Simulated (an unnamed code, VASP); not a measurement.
# Mn3Si: VASP beside the unnamed code

Aim: how closely do two programs agree when they are given the same cell, functional and k mesh? The cell is taken from a series of VASP runs on this material, whose earlier steps may have relaxed, scaled or displaced it; both programs get it as it stands.

Program: the unnamed code. Level of theory: plane waves, with VASP 6.6.1 beside it; relaxation of cell and atoms at LDA. Results are calculated unless marked as measured.

### 1. Set-up

The structure is cubic, space group Fm-3m (No. 225). The conventional cell has a = 5.468 Å, b = 5.468 Å, c = 5.468 Å, α = 90.00°, β = 90.00°, γ = 90.00°. Nearest to Mn lie 4 Si at 2.37 Å and 4 Mn at 2.37 Å. Nearest to Mn lie 8 Mn at 2.37 Å and 6 Si at 2.73 Å. Nearest to Si lie 14 Mn at 2.37 to 2.73 Å. Farther neighbours are not listed.

### 2. The unnamed code: relaxation of cell and atoms, LDA

The unnamed code runs on its default PAW (the set named soft_2) files.

The relaxed volume is the usual yardstick between codes: its relative difference is about their pressure difference at one cell divided by the bulk modulus.

File input.yaml:

```yaml
crystal:
  lattice:
    - [0.0, 2.7339423081, 2.7339423081]
    - [2.7339423081, 0.0, 2.7339423081]
    - [2.7339423081, 2.7339423081, 0.0]
  atoms:
    - { symbol: Mn, position: [0.75, 0.75, 0.75], spin: 4.0 }
    - { symbol: Mn, position: [0.25, 0.25, 0.25], spin: -4.0 }
    - { symbol: Mn, position: [0.5, 0.5, 0.5], spin: 4.0 }
    - { symbol: Si, position: [0.0, 0.0, 0.0] }
hamiltonian:
  xc: lda
  pseudopotentials: { kind: paw }
magnetization:
  spin_polarized: true
kpoints:
  mp_grid: { grid: [12, 12, 12] }
scf:
  occupations: { method: methfessel_paxton, width: 0.15 }
relax:
  f_tol: 0.01
  max_steps: 60
  cell: { stress_tol: 0.05 }
output:
  forces: true
  stress: true
  write_density: true
  write_potential: true
  elf: true
  volumetric_format: npy
```

Launch:

```console
dft run input.yaml --threads 4 --pin off --max-ram 9216MiB --backend cpu --events-out ev --progress --plain --runs-dir out
```

Numbers of over 12 decimals in the logs are rounded to 6 here.

Output:

```text
Engine: dft, aarch64-unknown-linux-gnu
Pseudopotentials: kind: paw
Pseudopotential: Mn, paw, valence charge 15, recommended cutoff 420 eV (normal), Mn.paw
Pseudopotential: Si, paw, valence charge 4, recommended cutoff 420 eV (normal), Si.paw
Functional definition: SPW92
  exchange = slater_x
  correlation = pw_c
Crystal: 4 atoms, lattice volume = 40.869 Å³
Basis set: ecut = 420 eV, 821 PW (Γ)
Bands: 37, of which v1, the nominal top of the filled ones, is band 25 counted from 1 (24 counted from 0)
Symmetry: 24 space group operations
Space group: F-43m (ITA 216), of the structure as read, at distance tolerance 3.4e-5 Å
Magnetic group: BNS 216.74 (UNI 1576), of the structure as read, at distance tolerance 3.4e-5 Å
k-points: 72 of 1728 (time reversal used)
Non-local potential: Mn, projectors of the file, l = 0: 3, l = 1: 2, l = 2: 3, l = 3: 1
Non-local potential: Si, projectors of the file, l = 0: 2, l = 1: 2, l = 2: 2
PAW form: soft (Blöchl's): semilocal exchange-correlation on the pseudo side does not see the compensation charge
PAW frozen core: Mn, regenerated for the run's functional, and the local potential with it (the file was generated under x = pbe(κ = 0.804, μ = 0.219515), c = pbe(β = 0.066725))
PAW frozen core: Si, regenerated for the run's functional, and the local potential with it (the file was generated under x = pbe(κ = 0.804, μ = 0.219515), c = pbe(β = 0.066725))
PAW one-centre angular grid: Mn, 590 points (default); XC on 64 Gauss nodes
PAW one-centre angular grid: Si, 110 points (default); XC on 64 Gauss nodes
Initial density: superposition of atomic densities (chi_scale 0.1, normalization cell)
Starting moments: Σ|m| = 12 μB on 3 of 4 sites
Initial wavefunctions: pseudopotential atomic-orbital guess
Functional: x = slater, c = lda
SCF iter   1: F=—  HF=-12126.493585 eV  |F-HF|=—  |Δ(HF+E_count)|=         —  Δρ=1.21e-1 (↑1.21e-1 ↓1.18e-1)  dr2=4.63e0  dr2_m=3.97e0  M=2.982 μB ∫|m|=8.552 μB  β_m=0.30  ethr=3.10e-3  ⟨swp⟩=5.2  Hψ=19674  notcnv=0  defer=9
Mixer restart at iter 1: flushing history
preconditioner: auto → Kerker (q_TF=auto, 2.812 Å⁻¹)  [metal: Δε(μ)=0.003 eV  Ē_g=9.493 eV  σ=0.150 eV  W_gap=0.01  n_scr=14 (ndim 8)  ℏωp=29.0 eV  f_vac=0.000  D(μ)=4.15/eV (n_scr^D=58)]
spin=Collinear: Kerker preconditioning applied to the charge; magnetization (m = ρ↑ − ρ↓) channel mixes plain (no charge-response kernel on spin).
SCF iter   2: F=—  HF=-12126.364943 eV  |F-HF|=—  |Δ(HF+E_count)|=   1.29e-1  Δρ=7.74e-2 (↑7.60e-2 ↓7.74e-2)  dr2=5.46e-1  dr2_m=2.04e0  M=2.935 μB ∫|m|=8.357 μB  β_m=0.50  ethr=3.10e-3  ⟨swp⟩=3.4  Hψ=10055  notcnv=0  defer=785
SCF iter   3: F=—  HF=-12130.690757 eV  |F-HF|=—  |Δ(HF+E_count)|=    4.33e0  Δρ=5.87e-2 (↑5.65e-2 ↓5.87e-2)  dr2=1.56e-1  dr2_m=1.22e0  M=2.691 μB ∫|m|=7.227 μB  β_m=0.75  ethr=1.12e-3  ⟨swp⟩=2.9  Hψ=7777  notcnv=0  defer=785
SCF iter   4: F=—  HF=-12134.713132 eV  |F-HF|=—  |Δ(HF+E_count)|=         —  Δρ=1.47e-1 (↑1.47e-1 ↓1.26e-1)  dr2=3.65e-1  dr2_m=6.91e0  M=1.400 μB ∫|m|=2.567 μB  β_m=0.75  ethr=3.18e-4  ⟨swp⟩=2.8  Hψ=10060  notcnv=0  defer=795
Mixer restart at iter 4: flushing history
SCF iter   5: F=—  HF=-12134.088080 eV  |F-HF|=—  |Δ(HF+E_count)|=   6.25e-1  Δρ=5.40e-2 (↑5.08e-2 ↓5.40e-2)  dr2=1.19e-1  dr2_m=9.87e-1  M=1.513 μB ∫|m|=2.280 μB  β_m=0.88  ethr=3.18e-4  ⟨swp⟩=3.0  Hψ=10800  notcnv=0  defer=802
SCF iter   6: F=—  HF=-12134.220470 eV  |F-HF|=—  |Δ(HF+E_count)|=   1.32e-1  Δρ=5.92e-2 (↑5.92e-2 ↓1.17e-2)  dr2=9.75e-1  dr2_m=3.80e-1  M=1.223 μB ∫|m|=1.560 μB  β_m=0.67  ethr=2.43e-4  ⟨swp⟩=3.0  Hψ=11691  notcnv=0  defer=797
SCF iter   7: F=—  HF=-12133.944016 eV  |F-HF|=—  |Δ(HF+E_count)|=   2.76e-1  Δρ=4.72e-3 (↑4.23e-3 ↓4.72e-3)  dr2=7.25e-3  dr2_m=4.77e-3  M=1.434 μB ∫|m|=1.903 μB  β_m=0.84  ethr=2.43e-4  ⟨swp⟩=3.0  Hψ=10759  notcnv=0  defer=801
SCF iter   8: F=—  HF=-12133.944658 eV  |F-HF|=—  |Δ(HF+E_count)|=   6.42e-4  Δρ=2.75e-3 (↑2.75e-3 ↓1.37e-3)  dr2=3.07e-3  dr2_m=6.61e-4  M=1.430 μB ∫|m|=1.898 μB  β_m=0.82  ethr=1.48e-5  ⟨swp⟩=2.2  Hψ=9689  notcnv=0  defer=807
SCF iter   9: F=—  HF=-12133.944299 eV  |F-HF|=—  |Δ(HF+E_count)|=   3.58e-4  Δρ=1.73e-3 (↑1.73e-3 ↓7.58e-4)  dr2=2.14e-3  dr2_m=2.00e-4  M=1.436 μB ∫|m|=1.890 μB  β_m=0.91  ethr=6.26e-6  ⟨swp⟩=2.5  Hψ=7757  notcnv=0  defer=802
SCF iter  10: F=—  HF=-12133.944258 eV  |F-HF|=—  |Δ(HF+E_count)|=   4.10e-5  Δρ=4.85e-4 (↑4.85e-4 ↓2.68e-4)  dr2=4.89e-5  dr2_m=3.76e-5  M=1.428 μB ∫|m|=1.878 μB  β_m=0.96  ethr=4.38e-6  ⟨swp⟩=2.2  Hψ=6619  notcnv=0  defer=806
SCF iter  11: F=—  HF=-12133.944264 eV  |F-HF|=—  |Δ(HF+E_count)|=   6.28e-6  Δρ=1.99e-4 (↑1.99e-4 ↓8.68e-5)  dr2=2.66e-5  dr2_m=1.69e-6  M=1.429 μB ∫|m|=1.879 μB  β_m=0.98  ethr=9.99e-8  ⟨swp⟩=2.0  Hψ=7379  notcnv=0  defer=806
SCF iter  12: F=—  HF=-12133.915099 eV  |F-HF|=—  |Δ(HF+E_count)|=         —  Δρ=8.54e-4 (↑8.54e-4 ↓8.07e-4)  dr2=8.28e-4  dr2_m=6.37e-5  M=1.421 μB ∫|m|=1.886 μB  β_m=0.98  ethr=5.42e-8  ⟨swp⟩=2.3  Hψ=7025  notcnv=0  defer=804
Mixer restart at iter 12: flushing history
iteration 12: the input's own smearing fills from here on; a Gaussian of 0.15 eV has filled iterations ahead of it
[...]
SCF iter  24: F=-12133.915102 eV  HF=-12133.915102 eV  |F-HF|=8.14e-8  |Δ(HF+E_count)|=   1.27e-8  S|Δr|=    0.00e0  Δρ=8.10e-6 (↑8.10e-6 ↓6.15e-6)  dr2=8.60e-8  dr2_m=1.81e-9  M=1.396 μB ∫|m|=1.944 μB  ethr=2.04e-10  ⟨swp⟩=6.1  Hψ=26611  notcnv=0
SCF 1 converged in 24 iterations: F = -12133.915102 eV  dr2 = 8.60e-8
  greatest PAW one-centre occupation: 1.001 electrons in one spin orbital (limit 2), on the Mn atom at site 2 (counted from 0), in its partial waves of l = 1
relax step   1: F+E_penalty+E_count = -12133.91510161 eV  Δ(F+E_penalty+E_count) = +0.000e0 eV  max|allowed force component| = 9.020e-17 eV/Å  Δτ_max = 0.0000 Å  P = +3.744 GPa  Ω = 40.869 Å³  (24 SCF iters, dr2 threshold 1.00e-7 eV, accepted)
[...]
relax step   2: F+E_penalty+E_count = -12133.92017661 eV  Δ(F+E_penalty+E_count) = -5.075e-3 eV  max|allowed force component| = 7.864e-17 eV/Å  Δτ_max = 0.0000 Å  P = +1.646 GPa  Ω = 41.182 Å³  energy of the carried Pulay correction = -1.617e-4 eV  (16 SCF iters, dr2 threshold 4.00e-7 eV, accepted)
[...]
relax step   3: F+E_penalty+E_count = -12133.92135528 eV  Δ(F+E_penalty+E_count) = -1.179e-3 eV  max|allowed force component| = 1.110e-16 eV/Å  Δτ_max = 0.0000 Å  P = +0.050 GPa  Ω = 41.430 Å³  energy of the carried Pulay correction = -2.894e-4 eV  (15 SCF iters, dr2 threshold 4.00e-7 eV, accepted)
[...]
relax step   4: F+E_penalty+E_count = -12133.92164873 eV  Δ(F+E_penalty+E_count) = -2.934e-4 eV  max|allowed force component| = 1.064e-16 eV/Å  Δτ_max = 0.0000 Å  P = +0.065 GPa  Ω = 41.430 Å³  stress off target by 6.47e-2 GPa  SCF on the basis re-selected at this cell (its energy is not comparable with the rows above)  (14 SCF iters)
[...]
relax step   5: F+E_penalty+E_count = -12133.92164564 eV  Δ(F+E_penalty+E_count) = +3.083e-6 eV  max|allowed force component| = 1.041e-16 eV/Å  Δτ_max = 0.0000 Å  P = +0.001 GPa  Ω = 41.440 Å³  energy of the carried Pulay correction = -5.162e-6 eV  (10 SCF iters, dr2 threshold 1.05e-8 eV, accepted)
[...]
relax step   6: F+E_penalty+E_count = -12133.92165190 eV  Δ(F+E_penalty+E_count) = -6.255e-6 eV  max|allowed force component| = 1.041e-16 eV/Å  Δτ_max = 0.0000 Å  P = +0.001 GPa  Ω = 41.440 Å³  stress off target by 1.15e-3 GPa  SCF on the basis re-selected at this cell (its energy is not comparable with the rows above)  (10 SCF iters)
basis re-selected at this cell: Δ(F+E_penalty+E_count) = -6.255e-6 eV, ΔP = +0.000 GPa vs the last step (what re-selecting the basis moved, of the pressure what is left beyond the Pulay correction that the steps carried, after the strain that the cell walked since its last selection, with what the two solves' SCF thresholds leave and, on support functions, any second-order correction that the steps lacked; it is no m [...]
SCF converged after 10 iterations
Stability not checked: this state was not tested for a lower state beside it, because cold or Methfessel-Paxton smearing, or corrected tetrahedra, fill the levels in a way that the test cannot read (fill_not_monotonic; see scf.lower_state_search)
Magnetization: 1.3267 μB (25.1633 up, 23.8367 down)
Absolute magnetization: 2.1972 μB (∫|ρ↑−ρ↓|, with the PAW one-centre terms)
Spin contamination: 0.3363 ħ² per cell (⟨S²⟩ above its minimum at these occupations)
Per-site moments (μB) at R_I (Å): [(-0.199782, 0.981188), (-0.199780, 0.981188), (1.647708, 0.981188), (0.019105, 0.981188)]
Free energy (F): -12133.921652 eV
Harris-Foulkes:  -12133.921652 eV  (|F-HF|=9.09e-12)
Internal energy: -12133.916502 eV  (E = F + TS)
E sigma→0 (E₀):  -12133.920364 eV
Entropy (-TS):   -0.005150 eV (-1.288 meV/atom)
Fermi energy:    19.419983 eV
--- Per-component energies (eV) ---
  E_band       = -452.265991
  E_kinetic    = 982.318611
  E_local      = -5386.893434  (includes V_loc(G=0)·N_el)
  E_nonlocal   = 753.499458
  E_hartree    = 2293.963305
  E_xc         = -405.596494
  E_vxc        = -498.819853  (∫ρ·V_xc dr)
  E_paw        = -4207.700927  (= ΣΔE_a)
  E_vpaw       = -890.297310  (= ΣTr[D̂ρ^β])
  E_aug_tail   = -0.000026  (compensation charges beyond the density's cutoff)
  E_ewald      = -6164.743185
  E_core_change = 1.236190  (= ΣΔE_core)
  E_smearing   = -0.005150  (= −TS)
  E_closure    = -0.000000  (closes the sum)
  Σ components = -12133.921652   (vs F -12133.921652, Δ=0.00e0)
--- Forces (eV/Å), atoms counted from 1 ---
  atom   1  Mn    -0.00000000     0.00000000     0.00000000
  atom   2  Mn     0.00000000    -0.00000000    -0.00000000
  atom   3  Mn     0.00000000    -0.00000000     0.00000000
  atom   4  Si    -0.00000000    -0.00000000     0.00000000
  max |Σ_I F_I| component: 9.25e-18 eV/Å
--- Stress (GPa, compression-positive) ---
        0.001145       0.000000       0.000000
        0.000000       0.001145       0.000000
        0.000000       0.000000       0.001145
  P = ⅓ Tr σ = 0.0011 GPa (0.011 kbar)
--- Band table (eV; the first three rows and the last of 144) ---
  k-point 0 ↑: bands = [... 21 lower, 19.5668, 19.5668, 19.9620, 19.9620, 19.9620, 20.7278, 20.7278, 24.1139, ... 8 higher]
  k-point 1 ↑: bands = [... 21 lower, 19.5477, 19.5477, 19.8075, 19.8683, 19.8683, 20.7201, 20.7201, 23.9716, ... 8 higher]
  k-point 2 ↑: bands = [... 21 lower, 19.4582, 19.4582, 19.4950, 19.6716, 19.6716, 20.6642, 20.6642, 23.4775, ... 8 higher]
  k-point 71 ↓: bands = [... 21 lower, 17.9845, 18.6998, 19.0061, 20.2949, 20.3152, 20.3152, 20.3908, 21.0173, ... 8 higher]
--- Relaxed structure (4 steps of the walk, 4 accepted, 2 SCFs on fresh bases) ---
  F+E_penalty+E_count = -12133.92165190 eV   max|allowed force component| = 1.041e-16 eV/Å   (the final SCF, on the basis selected at the relaxed cell)
  cell:  # Å, volume = 41.4402 Å³
    - [0, 2.746613, 2.746613]
    - [2.746613, 0, 2.746613]
    - [2.746613, 2.746613, 0]
  atoms:
    - { symbol: Mn, position: [0.75, 0.75, 0.75] }
    - { symbol: Mn, position: [0.250000, 0.250000, 0.250000] }
    - { symbol: Mn, position: [0.500000, 0.500000, 0.500000] }
    - { symbol: Si, position: [0, 0, 0] }
```

Elapsed: 50 s, on 4 threads of Arm Neoverse V2, shared host; peak memory 0.56 GiB; 3.1 min of CPU time.

(Part 1 of 2 ends here.)

[Lines on the potential files, build, host, timing and source positions are cut from VASP's logs without a mark.]

[Logs are printed without paths, hosts, clocks, repeated set-up lines and the standing remarks that a program may print on its own settings, such as how far it seeks lower states.]

[Hosts, paths, dates, database ids (printed as entryN), source tags and the programs' standing remarks are cut or masked in the printed files.]
